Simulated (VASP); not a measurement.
# LaC2 (I4/mmm) in VASP: further runs

LaC2 is run at these levels: r2SCAN; tasks: single point.

Program: VASP 6.6.1. These are calculated values, not measurements. Logs are shortened: lines on timing, memory, paths and dates and some standing lists are left out, and cuts for length are marked.

## 1. The cell of the first run

The structure is tetragonal, space group I4/mmm (No. 139). The conventional cell has a = 3.934 Å, b = 3.934 Å, c = 6.572 Å, α = 90.00°, β = 90.00°, γ = 90.00°. La (site symmetry 4/mmm) has 10 C at 2.65 to 2.85 Å within 3.5 Å. C (site symmetry 4mm) has 1 C at 1.27 Å within 1.7 Å.

## 2. Single point, r2SCAN

File POSCAR:

```
LaC2
1.0
   -1.9670000000      1.9670000000      3.2860000000
    1.9670000000     -1.9670000000      3.2860000000
    1.9670000000      1.9670000000     -3.2860000000
La C
1 2
Direct
    0.0000000000      0.0000000000      0.0000000000
    0.4030000000      0.4030000000      0.0000000000
    0.5970000000      0.5970000000      0.0000000000
```

File INCAR.step1:

```
PREC     = Accurate       # precision mode
ENCUT    = 520            # plane-wave cutoff, eV
ISMEAR   = -1             # smearing method
SIGMA    = 0.1            # smearing width, eV
LREAL    = False          # projectors in reciprocal space
LASPH    = True           # aspherical terms in the spheres
NELM     = 100            # most SCF steps
NBANDS   = 16             # bands
GGA      = PE             # functional
ALGO     = Normal         # electronic algorithm
EDIFF    = 1E-4           # SCF threshold, eV
LWAVE    = True           # write WAVECAR
LCHARG   = False          # write CHGCAR
```

File INCAR.step2:

```
PREC     = Accurate       # precision mode
ENCUT    = 520            # plane-wave cutoff, eV
EDIFF    = 1E-6           # SCF threshold, eV
ISMEAR   = -1             # smearing method
SIGMA    = 0.1            # smearing width, eV
LREAL    = False          # projectors in reciprocal space
LASPH    = True           # aspherical terms in the spheres
NELM     = 100            # most SCF steps
ALGO     = Normal         # electronic algorithm
ISIF     = 2              # what is computed and relaxed
LWAVE    = False          # write WAVECAR
LCHARG   = False          # write CHGCAR
METAGGA  = R2SCAN         # meta-GGA
LMIXTAU  = True         
NBANDS   = 16             # bands
ISTART   = 1
```

File KPOINTS:

```
Automatic mesh
0
Gamma
  12 12 12
```

Potentials or basis: VASP PAW PBE potentials, release 64 (La, C).

Launch:

```
> cat potpaw_PBE.64/La/POTCAR potpaw_PBE.64/C/POTCAR > POTCAR
> cp INCAR.step1 INCAR
> mpirun -np 1 vasp_std > vasp.out
> cp INCAR.step2 INCAR
> mpirun -np 1 vasp_std > vasp.out
```

OUTCAR:

```text
PREC = Accurate
   ENCUT = 520
   EDIFF = 1E-6
   ISMEAR = -1
   LREAL = False
   LASPH = True
   NELM = 100
   ISIF = 2
   METAGGA = R2SCAN
   ISTART = 1

 ion  position               nearest neighbor table
   1  0.000  0.000  0.000-   2 2.65   3 2.65   3 2.85   2 2.85   3 2.85   3 2.85   3 2.85   2 2.85
                             2 2.85   2 2.85
   2  0.403  0.403  0.000-   3 1.27   1 2.65   1 2.85   1 2.85   1 2.85   1 2.85
   3  0.597  0.597  0.000-   2 1.27   1 2.65   1 2.85   1 2.85   1 2.85   1 2.85

  LATTYP: Found a body centered tetragonal cell.
 ALAT       =     3.9340000000
 C/A-ratio  =     1.6705643111

  Lattice vectors:

 A1 = (  -1.9670000000,   1.9670000000,   3.2860000000)
 A2 = (   1.9670000000,  -1.9670000000,   3.2860000000)
 A3 = (   1.9670000000,   1.9670000000,  -3.2860000000)

Analysis of symmetry for initial positions (statically):
=====================================================================
 Subroutine PRICEL returns:
 Original cell was already a primitive cell.

 Routine SETGRP: Setting up the symmetry group for a
 body centered tetragonal supercell.

 Subroutine GETGRP returns: Found 16 space group operations
 (whereof 16 operations were pure point group operations)
 out of a pool of 16 trial point group operations.

The static configuration has the point symmetry D_4h.

Analysis of symmetry for dynamics (positions and initial velocities):
=====================================================================
 Subroutine PRICEL returns:
 Original cell was already a primitive cell.

 Routine SETGRP: Setting up the symmetry group for a
 body centered tetragonal supercell.

 Subroutine GETGRP returns: Found 16 space group operations
 (whereof 16 operations were pure point group operations)
 out of a pool of 16 trial point group operations.

The dynamic configuration has the point symmetry D_4h.

 Subroutine INISYM returns: Found 16 space group operations
 (whereof 16 operations are pure point group operations),
 and found     1 'primitive' translations

----------------------------------------------------------------------------------------

                                     Primitive cell

  volume of cell :      50.8553

  direct lattice vectors                    reciprocal lattice vectors
    -1.967000000  1.967000000  3.286000000     0.000000000  0.254194204  0.152160682
     1.967000000 -1.967000000  3.286000000     0.254194204  0.000000000  0.152160682
     1.967000000  1.967000000 -3.286000000     0.254194204  0.254194204  0.000000000

  length of vectors
     4.305342495  4.305342495  4.305342495     0.296255914  0.296255914  0.359484891

  position of ions in fractional coordinates (direct lattice)
     0.000000000  0.000000000  0.000000000
     0.403000000  0.403000000  0.000000000
     0.597000000  0.597000000  0.000000000

  ion indices of the primitive-cell ions
   primitive index   ion index
                 1           1
                 2           2
                 3           3

----------------------------------------------------------------------------------------

 KPOINTS: Automatic mesh

Automatic generation of k-mesh.
 Grid dimensions read from file:
 generate k-points for:   12   12   12

 Generating k-lattice:

  Cartesian coordinates                     Fractional coordinates (reciprocal lattice)
     0.000000000  0.021182850  0.012680057     0.083333333 -0.000000000  0.000000000
     0.021182850  0.000000000  0.012680057    -0.000000000  0.083333333  0.000000000
     0.021182850  0.021182850  0.000000000     0.000000000  0.000000000  0.083333333

  Length of vectors
     0.024687993  0.024687993  0.029957074

  Shift w.r.t. Gamma in fractional coordinates (k-lattice)
     0.000000000  0.000000000  0.000000000

 Subroutine IBZKPT returns following result:
 ===========================================

 Found    163 irreducible k-points:

 Following reciprocal coordinates:
            Coordinates               Weight
  0.000000  0.000000  0.000000      1.000000
  0.083333 -0.000000  0.000000      8.000000
  0.166667  0.000000  0.000000      8.000000
  0.250000 -0.000000  0.000000      8.000000
  0.333333  0.000000  0.000000      8.000000
  0.416667  0.000000  0.000000      8.000000
[... 16 lines left out ...]
  0.500000  0.166667  0.000000     16.000000
 -0.416667  0.166667  0.000000     16.000000
 [... further k-points ...]
   k-points           NKPTS =    163   k-points in BZ     NKDIM =    163   number of bands    NBANDS=     16
   number of dos      NEDOS =    301   number of ions     NIONS =      3
   total plane-waves  NPLWV =  32768
   dimension x,y,z NGX =    32 NGY =   32 NGZ =   32
   dimension x,y,z NGXF=    64 NGYF=   64 NGZF=   64
   ions per type =               1   2
   NGX,Y,Z   is equivalent  to a cutoff of  12.36, 12.36, 12.36 a.u.
   NGXF,Y,Z  is equivalent  to a cutoff of  24.71, 24.71, 24.71 a.u.
 SYSTEM =  unknown system
   PREC   = accura    normal or accurate (medium, high low for compatibility)
   ISTART =      1    job   : 0-new  1-cont  2-samecut
   ICHARG =      0    charge: 1-file 2-atom 10-const
   ISPIN  =      1    spin polarized calculation?
   LNONCOLLINEAR =      F non collinear calculations
   LSORBIT =      F    spin-orbit coupling
   LASPH  =      T    aspherical Exc in radial PAW
   ENCUT  =  520.0 eV  38.22 Ry    6.18 a.u.   8.01  8.01  8.01*2*pi/ulx,y,z
   NELM   =    100;   NELMIN=  2; NELMDL=  0     # of ELM steps
   EDIFF  = 0.1E-05   stopping-criterion for ELM
   LREAL  =      F    real-space projection
   EDIFFG = 0.1E-04   stopping-criterion for IOM
   NSW    =      0    number of steps for IOM
   IBRION =     -1    ionic relax: 0-MD 1-quasi-New 2-CG
   NFREE  =      0    steps in history (QN), initial steepest desc. (CG)
   ISIF   =      2    stress and relaxation
   ISYM   =      2    0-nonsym 1-usesym 2-fastsym
   POTIM  = 0.5000    time-step for ionic-motion
   TEBEG  =    0.0;   TEEND  =   0.0 temperature during run
   PSTRESS=    0.0 pullay stress
   NELECT =      19.0000    total number of electrons
   NUPDOWN=      -1.0000    fix difference up-down
   EMIN   =  10.00;   EMAX   =-10.00  energy-range for DOS
   EFERMI =   0.00;   METHOD = LEGACY
   ISMEAR =    -1;   SIGMA  =   0.10  broadening in eV -4-tet -1-fermi 0-gaus
   EFERMI_NEDOS =   21; number of points for ismear=-14 and -15
   IALGO  =     38    algorithm
   IMIX   =      4    mixing-type and parameters
     AMIX     =   0.40;   BMIX     =  1.00
     AMIX_MAG =   1.60;   BMIX_MAG =  1.00
  volume/ion in A,a.u.               =      16.95       114.40
  Fermi-wavevector in a.u.,A,eV,Ry     =   1.179091  2.228159 18.915571  1.390255
  Thomas-Fermi vector in A             =   2.315408
   LORBIT       =      0    0 simple, 1 ext, 2 COOP (PROOUT), +10 PAW based schemes
   METAGGA = R2SCAN    functional components
   LHFCALC =     F    Hartree Fock is set to
   AEXX    =    0.0000 exact exchange contribution
   IVDW    =     0    specifies the selected vdW correction
   LEPSILON=     F    determine dielectric tensor
   LRPA    =     F    only Hartree local field effects (RPA)
 non-spin polarized calculation
  energy-cutoff  :      520.00
  volume of cell :       50.86
 maximum number of plane-waves:      1404
   NGX = 15   NGY = 15   NGZ = 15

 number of electron      19.0000001 magnetization

 Free energy of the ion-electron system (eV)
  ---------------------------------------------------
  ext. energy  EPLUGINS =         0.00000000
  ---------------------------------------------------
  free energy    TOTEN  =       -50.63791037 eV

  energy without entropy =      -50.60424146  energy(sigma->0) =      -50.62107591

 E-fermi :   7.5688     XC(G=0): -10.7864

 val. band max:        7.5631981444   @ k =   0.2500   0.2500   0.1667
 cond. band min:       7.5732134931   @ k =   0.1667   0.0000   0.0000
 fundamental gap:      0.0100153486
 Fermi energy:         7.5688185654

 k-point     1 :       0.0000    0.0000    0.0000
  band No.  band energies     occupation
      1     -26.2887      2.00000
      2      -9.3971      2.00000
      3      -9.3971      2.00000
      4      -9.2303      2.00000
      5      -8.4571      2.00000
      6       1.9490      2.00000
[... 8 lines left out ...]
     15      10.4219      0.00000
     16      10.4220      0.00000

 k-point     2 :       0.0833   -0.0000    0.0000
  band No.  band energies     occupation
      1     -26.2834      2.00000
      2      -9.6054      2.00000
      3      -9.3942      2.00000
      4      -9.2530      2.00000
      5      -8.2402      2.00000
      6       1.6360      2.00000
[... 8 lines left out ...]
     15      10.3883      0.00000
     16      10.4042      0.00000

 k-point     3 :       0.1667    0.0000    0.0000
  band No.  band energies     occupation
      1     -26.2688      2.00000
      2      -9.9951      2.00000
      3      -9.3862      2.00000
      4      -9.2866      2.00000
      5      -7.8549      2.00000
      6       1.2282      2.00000
[... 8 lines left out ...]
     15      10.3886      0.00000
     16      10.3903      0.00000

 k-point     4 :       0.2500   -0.0000    0.0000
  band No.  band energies     occupation
      1     -26.2487      2.00000
      2     -10.3709      2.00000
      3      -9.3751      2.00000
      4      -9.3277      2.00000
      5      -7.4884      2.00000
      6       0.8664      2.00000
[... 8 lines left out ...]
     15      10.4032      0.00000
     16      10.4053      0.00000
[... 324 lines left out ...]
 k-point    22 :       0.4167    0.1667    0.0000
  band No.  band energies     occupation
      1     -26.1987      2.00000
      2     -10.7236      2.00000
      3      -9.5534      2.00000
      4      -9.4286      2.00000
      5      -7.2595      2.00000
      6       0.5178      2.00000
[... 8 lines left out ...]
     15      10.3439      0.00000
     16      10.4251      0.00000

 k-point    23 :       0.5000    0.1667    0.0000
  band No.  band energies     occupation
      1     -26.1974      2.00000
      2     -10.7525      2.00000
      3      -9.5190      2.00000
      4      -9.4315      2.00000
      5      -7.2595      2.00000
      6       0.6465      2.00000
[... 8 lines left out ...]
     15      10.3328      0.00000
     16      10.4432      0.00000

 k-point    24 :      -0.4167    0.1667    0.0000
  band No.  band energies     occupation
      1     -26.2058      2.00000
      2     -10.6799      2.00000
      3      -9.5117      2.00000
      4      -9.4035      2.00000
      5      -7.3016      2.00000
      6       0.8697      2.00000
[... 8 lines left out ...]
     15      10.3169      0.00000
     16      10.4659      0.00000

 [... further k-points ...]
[... 5 lines left out ...]
  --------------------------------------------------------------------------------------
  -------------------------------------------------------------------------------------
  Total        0.3136244      0.3136244      1.1392424      0.0000000     -0.0000000      0.0000000
  in kB        9.8806202      9.8806202     35.8914034      0.0000000     -0.0000000      0.0000000
  external PRESSURE =      18.5508813 kB  Pullay stress =       0.0000000 kB

 VOLUME and BASIS-vectors are now :
 -----------------------------------------------------------------------------
  energy-cutoff  :      520.00
  volume of cell :       50.86
      direct lattice vectors                 reciprocal lattice vectors
    -1.967000000  1.967000000  3.286000000     0.000000000  0.254194204  0.152160682
     1.967000000 -1.967000000  3.286000000     0.254194204  0.000000000  0.152160682
     1.967000000  1.967000000 -3.286000000     0.254194204  0.254194204  0.000000000

 POSITION                                       TOTAL-FORCE (eV/Angst)
 -----------------------------------------------------------------------------------
      0.00000      0.00000      0.00000        -0.000000     -0.000000      0.000000
      0.00000      0.00000      2.64852         0.000000      0.000000     -0.966388
      0.00000      0.00000      3.92348         0.000000      0.000000      0.966388
 -----------------------------------------------------------------------------------
    total drift:                               -0.000000     -0.000000     -0.000000

  FREE ENERGIE OF THE ION-ELECTRON SYSTEM (eV)
  ---------------------------------------------------
  free  energy   TOTEN  =       -50.6379103702 eV

  energy  without entropy=      -50.6042414554  energy(sigma->0) =      -50.62107591
```

Wall time 12 min (1 thread of Intel Xeon 8259CL, shared host); peak memory 0.31 GiB.

What came out:

```yaml
Free_energy: -50.6379 eV
Pressure: 1.9 GPa
Largest_force: 0.966 eV/Å
Band_gap_on_the_k_mesh: zero (an odd number of electrons rules out a gap without spin polarisation)
```

Forces in eV/Å, atoms in the order of the input:
```
La   0.000  0.000  0.000
C    0.000  0.000 -0.966
C    0.000  0.000  0.966
```

Caveat: the PAW data sets were made with another functional, which shifts forces and pressure a little; spin-orbit coupling is left out, which moves the levels of the heavy elements.

## 3. Single point, r2SCAN

This run uses another cell than the first one, of 17.63 Å³/atom.

File POSCAR:

```
LaC2
1.0
   -1.9928845473      1.9928845473      3.3292418010
    1.9928845473     -1.9928845473      3.3292418010
    1.9928845473      1.9928845473     -3.3292418010
La C
1 2
Direct
    0.0000000000      0.0000000000      0.0000000000
    0.4030000000      0.4030000000      0.0000000000
    0.5970000000      0.5970000000      0.0000000000
```

File INCAR.step1:

```
SYSTEM = LaC2
ALGO = Normal
EDIFF = 1E-4
ENCUT = 520
GGA = PE
ISMEAR = -1
LASPH = .TRUE.
LCHARG = .FALSE.
LREAL = .FALSE.
LWAVE = .TRUE.
NBANDS = 16
NELM = 100
PREC = Accurate
SIGMA = 0.1
```

File INCAR.step2:

```
SYSTEM = LaC2
ALGO = Normal
EDIFF = 1E-6
ENCUT = 520
ISIF = 2
ISMEAR = -1
ISTART = 1
LASPH = .TRUE.
LCHARG = .TRUE.
LELF = .TRUE.
LMIXTAU = .TRUE.
LREAL = .FALSE.
LVHAR = .TRUE.
LWAVE = .FALSE.
METAGGA = R2SCAN
NBANDS = 16
NELM = 100
PREC = Accurate
SIGMA = 0.1
```

File KPOINTS:

```
k-points
0
G
  12 12 12
  0 0 0
```

Potentials or basis: VASP PAW PBE potentials, release 64 (La, C).

Launch:

```
> cat potpaw_PBE.64/La/POTCAR potpaw_PBE.64/C/POTCAR > POTCAR
> cp INCAR.step1 INCAR
> mpirun -np 1 vasp_std > vasp.out
> cp INCAR.step2 INCAR
> mpirun -np 1 vasp_std > vasp.out
```

Run time: 14 min. Hardware: 1 thread of Intel Xeon 8259CL, shared host; peak memory 0.32 GiB.

The run converged. Its results:

```yaml
Free_energy: -50.6307 eV
Pressure: -2.9 GPa
Largest_force: 0.012 eV/Å
Band_gap_on_the_k_mesh: zero (an odd number of electrons rules out a gap without spin polarisation)
```

Forces on the atoms (eV/Å):
```
La   0.000  0.000  0.000
C    0.000  0.000 -0.012
C    0.000  0.000  0.012
```

Stress tensor (GPa, compression positive):
```
-2.13  0.00  0.00
 0.00 -2.13  0.00
 0.00  0.00 -4.56
```

Levels at points of the mesh, in eV from the Fermi level:
```
           k point  band 8  band 9  band 10  band 11  band 12  band 13
(0.00, 0.00, 0.00)   -3.59   -3.59    -0.12    -0.12     0.57     1.98
(0.50, 0.00, 0.00)   -4.90   -2.79     1.09     1.56     2.11     2.50
(0.50, 0.50, 0.00)   -3.88   -3.53    -2.22     2.24     2.28     2.32
(0.50, 0.50, 0.50)   -3.81   -3.12    -0.63     2.37     2.39     2.42
```

Caveat: the PAW data sets were made with another functional, which shifts forces and pressure a little; spin-orbit coupling is left out, which moves the levels of the heavy elements.
